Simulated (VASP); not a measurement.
# TiW (Cm) in VASP: further runs, part 2 of 2

VASP 6.6.1.

### 3 Electric field gradients, LDA (shortest bond scaled by 0.64)

Contents of INCAR:

```
  PREC = Accurate
  ENCUT = 520
  EDIFF = 1E-8
  ISMEAR = -1
  SIGMA = 0.05
  LREAL = F
  LASPH = T
  NELM = 80
  ALGO = Normal
  ISIF = 2
  LWAVE = F
  LCHARG = F
  GGA = CA
  LEFG = T
  NBANDS = 20
```

Contents of KPOINTS:

```
Automatic mesh
0
Gamma
  11 11 7
```

Contents of POSCAR:

```
TiW
1.0
    1.5937252200     -2.2546343387      0.0000000000
    1.5937252200      2.2546343387      0.0000000000
    0.0000000000      0.0000000000      4.4681168022
Ti W
1 1
Direct
   -0.0900000000     -0.0900000000     -0.0900000000
    0.5900000000      0.5900000000      0.5900000000
```

Potentials or basis: VASP PAW LDA potentials, release 64 (Ti_sv, W_sv).

On the command line:

```console
> cat potpaw_LDA.64/Ti_sv/POTCAR potpaw_LDA.64/W_sv/POTCAR > POTCAR
> mpirun -np 1 vasp_std > vasp.out
```

OUTCAR:

```text
PREC = Accurate
   ENCUT = 520
   EDIFF = 1E-8
   ISMEAR = -1
   LREAL = F
   LASPH = T
   NELM = 80
   ISIF = 2
   GGA = CA

 ion  position               nearest neighbor table
   1  0.910  0.910  0.910-   2 1.76   2 2.60   2 2.73   2 2.73   2 3.20
   2  0.590  0.590  0.590-   1 1.76   1 2.60   1 2.73   1 2.73   1 3.20

  LATTYP: Found a base centered orthorhombic cell.
 ALAT       =     3.1874504400
 B/A-ratio  =     1.4146945222
 C/A-ratio  =     1.4017839293

  Lattice vectors:

 A1 = (   1.5937252200,  -2.2546343387,   0.0000000000)
 A2 = (   1.5937252200,   2.2546343387,   0.0000000000)
 A3 = (   0.0000000000,   0.0000000000,   4.4681168022)

Analysis of symmetry for initial positions (statically):
=====================================================================
 Subroutine PRICEL returns:
 Original cell was already a primitive cell.

 Routine SETGRP: Setting up the symmetry group for a
 base centered orthorhombic supercell.

 Subroutine GETGRP returns: Found  2 space group operations
 (whereof  2 operations were pure point group operations)
 out of a pool of  8 trial point group operations.

The static configuration has the point symmetry C_1h.

Analysis of symmetry for dynamics (positions and initial velocities):
=====================================================================
 Subroutine PRICEL returns:
 Original cell was already a primitive cell.

 Routine SETGRP: Setting up the symmetry group for a
 base centered orthorhombic supercell.

 Subroutine GETGRP returns: Found  2 space group operations
 (whereof  2 operations were pure point group operations)
 out of a pool of  8 trial point group operations.

The dynamic configuration has the point symmetry C_1h.

 Subroutine INISYM returns: Found  2 space group operations
 (whereof  2 operations are pure point group operations),
 and found     1 'primitive' translations

----------------------------------------------------------------------------------------

                                     Primitive cell

  volume of cell :      32.1103

  direct lattice vectors                    reciprocal lattice vectors
     1.593725220 -2.254634339  0.000000000     0.313730368 -0.221765451  0.000000000
     1.593725220  2.254634339  0.000000000     0.313730368  0.221765451  0.000000000
     0.000000000  0.000000000  4.468116802     0.000000000  0.000000000  0.223807936

  length of vectors
     2.761038949  2.761038949  4.468116802     0.384196120  0.384196120  0.223807936

  position of ions in fractional coordinates (direct lattice)
     0.910000000  0.910000000  0.910000000
     0.590000000  0.590000000  0.590000000

  ion indices of the primitive-cell ions
   primitive index   ion index
                 1           1
                 2           2

----------------------------------------------------------------------------------------

 KPOINTS: Automatic mesh

Automatic generation of k-mesh.
 Grid dimensions read from file:
 generate k-points for:   11   11    7

 Generating k-lattice:

[... 69 lines left out ...]
   POTIM  = 0.5000    time-step for ionic-motion
   TEBEG  =    0.0;   TEEND  =   0.0 temperature during run
   PSTRESS=    0.0 pullay stress
   NELECT =      26.0000    total number of electrons
   NUPDOWN=      -1.0000    fix difference up-down
   EMIN   =  10.00;   EMAX   =-10.00  energy-range for DOS
   EFERMI =   0.00;   METHOD = LEGACY
   ISMEAR =    -1;   SIGMA  =   0.05  broadening in eV -4-tet -1-fermi 0-gaus
   EFERMI_NEDOS =   21; number of points for ismear=-14 and -15
   IALGO  =     38    algorithm
   IMIX   =      4    mixing-type and parameters
     AMIX     =   0.40;   BMIX     =  1.00
     AMIX_MAG =   1.60;   BMIX_MAG =  1.00
  volume/ion in A,a.u.               =      16.06       108.35
  Fermi-wavevector in a.u.,A,eV,Ry     =   1.525871  2.883479 31.678219  2.328283
  Thomas-Fermi vector in A             =   2.633982
   LORBIT       =      0    0 simple, 1 ext, 2 COOP (PROOUT), +10 PAW based schemes
   GGA     = CA    functional components
   LHFCALC =     F    Hartree Fock is set to
   AEXX    =    0.0000 exact exchange contribution
   IVDW    =     0    specifies the selected vdW correction
   LEPSILON=     F    determine dielectric tensor
   LRPA    =     F    only Hartree local field effects (RPA)
 non-spin polarized calculation
  energy-cutoff  :      520.00
  volume of cell :       32.11
 maximum number of plane-waves:       879
 NGX is ok and might be reduce to    24
   NGX = 11   NGY = 11   NGZ = 17

 number of electron      26.0000003 magnetization

 Free energy of the ion-electron system (eV)
  ---------------------------------------------------
  ext. energy  EPLUGINS =         0.00000000
  ---------------------------------------------------
  free energy    TOTEN  =       -17.37467252 eV

  energy without entropy =      -17.36699915  energy(sigma->0) =      -17.37083584

 E-fermi :   9.5445     XC(G=0): -12.5424

 val. band max:        9.5440493937   @ k =  -0.2727   0.1818   0.1429
 cond. band min:       9.5574427674   @ k =  -0.4545  -0.4545   0.2857
 fundamental gap:      0.0133933737
 Fermi energy:         9.5444846917

 k-point     1 :       0.0000    0.0000    0.0000
  band No.  band energies     occupation
      1     -63.8549      2.00000
      2     -46.1989      2.00000
      3     -29.9919      2.00000
      4     -27.9916      2.00000
      5     -27.7019      2.00000
      6     -22.3354      2.00000
[... 541 lines left out ...]
     19      16.8361      0.00000
     20      17.9627      0.00000

 [... further k-points ...]

------------------------ aborting loop because EDIFF is reached ----------------------------------------

  FORCE on cell =-STRESS in cart. coord.  units (eV):
  Direction    XX          YY          ZZ          XY          YZ          ZX
  --------------------------------------------------------------------------------------
  -------------------------------------------------------------------------------------
  Total       14.0787818      4.3644520     21.4310298      0.0000000      0.0000000     11.7445136
  in kB      702.4761495    217.7690864   1069.3245713      0.0000000      0.0000000    586.0052967
  external PRESSURE =     663.1899358 kB  Pullay stress =       0.0000000 kB

 VOLUME and BASIS-vectors are now :
 -----------------------------------------------------------------------------
  energy-cutoff  :      520.00
  volume of cell :       32.11
      direct lattice vectors                 reciprocal lattice vectors
     1.593725220 -2.254634339  0.000000000     0.313730368 -0.221765451  0.000000000
     1.593725220  2.254634339  0.000000000     0.313730368  0.221765451  0.000000000
     0.000000000  0.000000000  4.468116802     0.000000000  0.000000000  0.223807936

 POSITION                                       TOTAL-FORCE (eV/Angst)
 -----------------------------------------------------------------------------------
      2.90058      0.00000      4.06599         8.829399      0.000000     17.501084
      1.88060      0.00000      2.63619        -8.829399      0.000000    -17.501084
 -----------------------------------------------------------------------------------
    total drift:                                0.000126     -0.000000     -0.000241

  FREE ENERGIE OF THE ION-ELECTRON SYSTEM (eV)
  ---------------------------------------------------
  free  energy   TOTEN  =       -17.3746725234 eV

  energy  without entropy=      -17.3669991503  energy(sigma->0) =      -17.37083584

 Electric field gradients (V/A^2)
---------------------------------------------------------------------
 ion       V_xx      V_yy      V_zz      V_xy      V_xz      V_yz
---------------------------------------------------------------------
   1      -8.677   -49.306    57.983    -0.000    88.083    -0.000
   2      -9.938  -191.914   201.852     0.000    26.787    -0.000
---------------------------------------------------------------------

 Electric field gradients after diagonalization (V/A^2)
 (convention: |V_zz| > |V_xx| > |V_yy|)
----------------------------------------------------------------------
 ion       V_xx      V_yy      V_zz     asymmetry (V_yy - V_xx)/ V_zz
----------------------------------------------------------------------
   1     -69.525   -49.306   118.831       0.170
   2    -191.914   -13.273   205.187       0.871
----------------------------------------------------------------------

           NMR quadrupolar parameters

 Cq : quadrupolar parameter    Cq=e*Q*V_zz/h
 eta: asymmetry parameters     (V_yy - V_xx)/ V_zz
 Q  : nuclear electric quadrupole moment in mb (millibarn)
----------------------------------------------------------------------
 ion       Cq(MHz)       eta       Q (mb)
----------------------------------------------------------------------
   1       0.287       0.170       1.000
   2       0.496       0.871       1.000
----------------------------------------------------------------------
```

OSZICAR:

```text
N       E                     dE             d eps       ncg     rms          rms(c)
DAV:   1     0.291616518415E+03    0.29162E+03   -0.14234E+04  9368   0.157E+03
DAV:   2     0.370682707411E+00   -0.29125E+03   -0.28358E+03  9632   0.469E+02
DAV:   3    -0.179932666903E+02   -0.18364E+02   -0.17981E+02 15484   0.108E+02
DAV:   4    -0.185525880208E+02   -0.55932E+00   -0.55566E+00 10852   0.163E+01
DAV:   5    -0.185658264163E+02   -0.13238E-01   -0.13233E-01 11744   0.226E+00    0.421E+01
DAV:   6    -0.175086201035E+02    0.10572E+01   -0.22189E+00 11852   0.162E+01    0.222E+01
DAV:   7    -0.174041633759E+02    0.10446E+00   -0.12608E+00 12060   0.955E+00    0.207E+00
DAV:   8    -0.173936048492E+02    0.10559E-01   -0.53199E-01 11868   0.742E+00    0.182E+00
DAV:   9    -0.173736882565E+02    0.19917E-01   -0.11863E-01 11240   0.424E+00    0.612E-01
DAV:  10    -0.173746770364E+02   -0.98878E-03   -0.51072E-03 12220   0.785E-01    0.224E-01
DAV:  11    -0.173746604998E+02    0.16537E-04   -0.45597E-04 12768   0.203E-01    0.385E-02
DAV:  12    -0.173746733993E+02   -0.12899E-04   -0.32530E-05 12272   0.603E-02    0.156E-02
DAV:  13    -0.173746724063E+02    0.99299E-06   -0.71893E-06 14456   0.292E-02    0.429E-03
DAV:  14    -0.173746725328E+02   -0.12652E-06   -0.64048E-07  9984   0.854E-03    0.220E-03
DAV:  15    -0.173746725234E+02    0.94092E-08   -0.89739E-08 12232   0.390E-03
   1 F= -.17374673E+02 E0= -.17370836E+02  d E =-.767337E-02
```

It took 2.2 min on 1 thread of AMD EPYC 7R13 (Zen 3), shared host; peak memory 0.23 GiB.

What came out:

* Free energy: -17.3747 eV
* Pressure: 66.3 GPa
* Largest force: 19.602 eV/Å
* Band gap on the k mesh: zero (bands 13 and 14 overlap by 1.86 eV)
* Largest electric field gradient by atom: Ti +118.8; W +205.2 V/Å²

Forces in eV/Å, atoms in the order of the input:
```
Ti    8.829   0.000  17.501
W    -8.829   0.000 -17.501
```

Electric field gradients, principal values (V/Å²):
```
atom    least    middle  greatest (by size)
1 Ti  -49.306   -69.525             118.831
 2 W  -13.273  -191.914             205.187
```

Caveat: the cell differs from its parent crystal (shortest bond scaled by 0.64); atoms lie so close that the PAW spheres overlap strongly, which falsifies energies and pressures; the stress differs along the axes, from 22 to 107 GPa; without QUAD_EFG the Cq values of the log hold for a quadrupole moment of 1 mb, not for the nuclei; spin-orbit coupling is left out, which moves the levels of the heavy elements; forces of over 1 eV/Å act on the atoms, so gaps and moduli don't describe the material at rest.

The gap in the log of VASP goes by the Fermi energy; the results here count the filled bands.